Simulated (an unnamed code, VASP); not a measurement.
**Cross-check of B16O23 (V_O1) between VASP and the unnamed code**

Wanted: the spread between two codes on one cell, functional and k mesh. The cell is taken from a series of runs on this material, whose earlier steps may have relaxed, scaled, displaced or heated it; both programs get it as it stands.

Program: the unnamed code. Level of theory: plane waves, with VASP 6.6.1 beside it; PBE0 form with 32.9 % exact exchange. Results are calculated unless marked as measured.

## Step 1: Starting point

The cell holds 39 atoms: 16 B and 23 O. Its edges and angles: a = 6.203 Å, b = 8.851 Å, c = 9.090 Å, α = 40.4°, β = 67.7°, γ = 71.9°. It derives from B2O3 (B2O3 (Cmc2_1)). Nearest the centre at fractional (0.622, 0.378, 0.622): B10 at 1.94 Å, B8 at 1.94 Å, O35 at 2.33 Å, O30 at 2.33 Å, O28 at 2.41 Å, O34 at 2.41 Å, O37 at 2.46 Å, O25 at 2.46 Å. The cell carries charge +2.

Structure file:

```cif
data_structure
_symmetry_space_group_name_H-M 'P 1'
_symmetry_Int_Tables_number 1
_cell_length_a 6.2030
_cell_length_b 8.8511
_cell_length_c 9.0902
_cell_angle_alpha 40.426
_cell_angle_beta 67.714
_cell_angle_gamma 71.860
_cell_volume 299.25
loop_
_atom_site_label
_atom_site_type_symbol
_atom_site_fract_x
_atom_site_fract_y
_atom_site_fract_z
_atom_site_occupancy
B1 B 0.05640 0.38576 0.28222 1
B2 B 0.04829 0.38025 0.78461 1
B3 B 0.55819 0.88009 0.28405 1
B4 B 0.55728 0.86715 0.79245 1
B5 B 0.12848 0.80727 0.03017 1
B6 B 0.11724 0.80980 0.52688 1
B7 B 0.63062 0.29422 0.04226 1
B8 B 0.64165 0.27659 0.48881 1
B9 B 0.45382 0.47320 0.19011 1
B10 B 0.40718 0.51108 0.72350 1
B11 B 0.96602 0.96972 0.19278 1
B12 B 0.96699 0.95785 0.70569 1
B13 B 0.21698 0.20744 0.13290 1
B14 B 0.21305 0.21547 0.61966 1
B15 B 0.72225 0.71601 0.11984 1
B16 B 0.72451 0.71766 0.61430 1
O17 O 0.12361 0.37195 0.13043 1
O18 O 0.12957 0.36994 0.63006 1
O19 O 0.61891 0.87096 0.12906 1
O20 O 0.62607 0.86954 0.62800 1
O21 O 0.12767 0.88345 0.11650 1
O22 O 0.12095 0.87692 0.62139 1
O23 O 0.61929 0.37869 0.12304 1
O24 O 0.46016 0.11799 0.17549 1
O25 O 0.46715 0.12011 0.66346 1
O26 O 0.95877 0.62333 0.17218 1
O27 O 0.95839 0.62193 0.66763 1
O28 O 0.36892 0.70771 0.50236 1
O29 O 0.36973 0.71049 0.99791 1
O30 O 0.86965 0.21390 0.50142 1
O31 O 0.87040 0.21190 0.99854 1
O32 O 0.07827 0.00195 0.28957 1
O33 O 0.08070 0.00156 0.78803 1
O34 O 0.57885 0.49776 0.29222 1
O35 O 0.58512 0.49846 0.78616 1
O36 O 0.24784 0.33247 0.37798 1
O37 O 0.25089 0.33639 0.87994 1
O38 O 0.75440 0.82768 0.37673 1
O39 O 0.75350 0.82463 0.88194 1
```

## Step 2: VASP: single point, PBE0 form with 32.9 % exact exchange

With cell and atoms fixed, the geometry can't cause a difference; cores, projectors, grids and the points listed under the comparison can.

Lines of VASP's logs that name or quote its potential files are left out.

The run reads the wave functions of an earlier VASP run, which isn't shown here.

Input file INCAR:

```
SYSTEM = B16O23
PREC = Accurate
ENCUT = 520
EDIFF = 1E-06
NELM = 100
ISMEAR = 0
SIGMA = 0.01
LREAL = Auto
ALGO = Normal
LHFCALC = .TRUE.
AEXX = 0.329
GGA = PE
LASPH = .TRUE.
NELECT = 184
NBANDS = 119
PRECFOCK = Fast
LORBIT = 11
LWAVE = .FALSE.
LCHARG = .FALSE.
ISIF = 2
```

Input file POSCAR:

```
B16O23
1.0
    0.0000000000     -4.6242502893     -4.1344052200
    7.8261365242      0.0000000000     -4.1344052200
    7.8261365242     -4.6242502893      0.0000000000
B O
16 23
Direct
    0.0564016087      0.3857592910      0.2822211188
    0.0482853945      0.3802541227      0.7846051817
    0.5581912895      0.8800912210      0.2840536102
    0.5572845137      0.8671497855      0.7924474084
    0.1284752486      0.8072672349      0.0301699520
    0.1172422446      0.8097958539      0.5268810731
    0.6306219966      0.2942156842      0.0422572222
    0.6416462652      0.2765915420      0.4888072175
    0.4538249100      0.4732029949      0.1901076812
    0.4071768595      0.5110763512      0.7234952017
    0.9660188662      0.9697171020      0.1927785176
    0.9669910663      0.9578455572      0.7056949844
    0.2169789638      0.2074431892      0.1328999339
    0.2130535909      0.2154697807      0.6196637375
    0.7222474849      0.7160108264      0.1198384080
    0.7245072337      0.7176577516      0.6143015915
    0.1236054364      0.3719454598      0.1304268338
    0.1295687186      0.3699439793      0.6300602194
    0.6189077507      0.8709591049      0.1290553456
    0.6260680078      0.8695387225      0.6279968722
    0.1276681031      0.8834498787      0.1165039841
    0.1209545929      0.8769182513      0.6213923894
    0.6192917327      0.3786896469      0.1230373017
    0.4601560243      0.1179859523      0.1754906968
    0.4671478305      0.1201081061      0.6634550831
    0.9587671281      0.6233276691      0.1721812654
    0.9583935284      0.6219264158      0.6676292535
    0.3689187423      0.7077140432      0.5023573035
    0.3697306327      0.7104887540      0.9979074648
    0.8696456747      0.2139015966      0.5014202602
    0.8703956777      0.2118956926      0.9985395834
    0.0782733979      0.0019483799      0.2895716257
    0.0806968232      0.0015635469      0.7880270637
    0.5788523041      0.4977606141      0.2922160084
    0.5851191330      0.4984551745      0.7861591070
    0.2478417102      0.3324680565      0.3779757992
    0.2508900185      0.3363855901      0.8799353852
    0.7544021624      0.8276848374      0.3767275196
    0.7535011513      0.8246289583      0.8819444958
```

Input file KPOINTS:

```
Automatic mesh
0
Gamma
1 1 1
0 0 0
```

The projector-augmented-wave data sets are B and O (PBE family, release 64).

Command:

```console
export OMP_NUM_THREADS=4
mpirun -np 1 vasp_gam
```

Numbers of over 12 decimals in the logs are rounded to 6 here.

What it wrote:

```text
[banner, memory and clock lines left out]
running    1 mpi-ranks, on    1 nodes
[...]
Offloading initialized ...    1 GPUs detected
[...]
LDA part: xc-table for (Slater+PW92), standard interpolation
 found WAVECAR, reading the header
 POSCAR, INCAR and KPOINTS ok, starting setup
[...]
reading WAVECAR
 the WAVECAR file was read successfully
 initial charge from wavefunction
 entering main loop
       N       E                     dE             d eps       ncg     rms          rms(c)
DAV:   1    -0.431047494494E+03   -0.43105E+03   -0.81786E+00   268   0.122E+01    0.229E+00
DAV:   2    -0.431159362909E+03   -0.11187E+00   -0.34355E-01   284   0.190E+00    0.159E+00
DAV:   3    -0.431122186027E+03    0.37177E-01   -0.34076E-02   284   0.625E-01    0.912E-01
DAV:   4    -0.431113286394E+03    0.88996E-02   -0.19558E-02   292   0.429E-01    0.536E-01
[...]
DAV:  10    -0.431110629248E+03    0.45134E-05   -0.35183E-06   237   0.785E-03    0.186E-02
DAV:  11    -0.431110628199E+03    0.10494E-05   -0.12179E-06   181   0.521E-03    0.110E-02
DAV:  12    -0.431110628110E+03    0.88915E-07   -0.58098E-07   157   0.352E-03
   1 F= -.43111063E+03 E0= -.43111063E+03  d E =-.370844E-26
```

Parts of OUTCAR (step 2):

```text
  Total      -29.2431828    -22.5952064    -19.4845247      0.0264114     -0.2690654      0.0120839
  in kB     -156.5681547   -120.9748539   -104.3202477      0.1414067     -1.4405778      0.0646972
  external PRESSURE =    -127.2877521 kB  Pullay stress =       0.0000000 kB

 POSITION                                       TOTAL-FORCE (eV/Angst)
 -----------------------------------------------------------------------------------
      5.22771     -1.56588     -1.82807        -0.003688     -0.014653      0.016041
      9.11635     -3.85149     -1.77176        -0.046319     -0.001959     -0.004587
      9.11076     -3.89475     -5.94644        -0.052303      0.043060      0.005451
     12.98823     -6.24150     -5.88919         0.010315      0.035381      0.018716
      6.55390     -0.73362     -3.86874         0.037357     -0.015320     -0.027163
     10.46102     -2.97859     -3.83275         0.028662      0.013926     -0.018254
      2.63328     -3.11156     -3.82365         0.007035     -0.007914     -0.024738
      5.99012     -5.22750     -3.79637         0.011380     -0.020593      0.017135
      5.19116     -2.97771     -3.83271        -0.026234      0.010978     -0.019972
      9.66193     -5.22851     -3.79643        -0.012997     -0.017991      0.019322
      9.09785     -5.35857     -8.00312        -0.036235     -0.016212     -0.027636
     13.01910     -7.73492     -7.95805        -0.007721     -0.010353     -0.021854
      2.66357     -1.61793     -1.75473        -0.009655      0.036560      0.017942
      6.53587     -3.85069     -1.77169         0.043616     -0.002965     -0.003445
[...]
-----------------------------------------------------------------------------------
    total drift:                               -0.001878     -0.002923     -0.002008

  FREE ENERGIE OF THE ION-ELECTRON SYSTEM (eV)
  ---------------------------------------------------
  free  energy   TOTEN  =      -431.1106281100 eV

  energy  without entropy=     -431.1106281100  energy(sigma->0) =     -431.11062811

[... 3 further parts left out ...]
[key lines of the parts left out:]
E-fermi :   0.0632
```

The run ends at a pressure of -12.73 GPa, with forces up to 0.28 eV/Å.

[end of part 1 of 2]

[Lines on the potential files, build, host, timing and source positions are cut from VASP's logs without a mark.]

[Logs are printed without paths, hosts, clocks, repeated set-up lines and the standing remarks that a program may print on its own settings, such as how far it seeks lower states.]

[Hosts, paths, dates, database ids (printed as entryN), source tags and the programs' standing remarks are cut or masked in the printed files.]

[VASP runs that did not converge can be left out without a line of their own.]
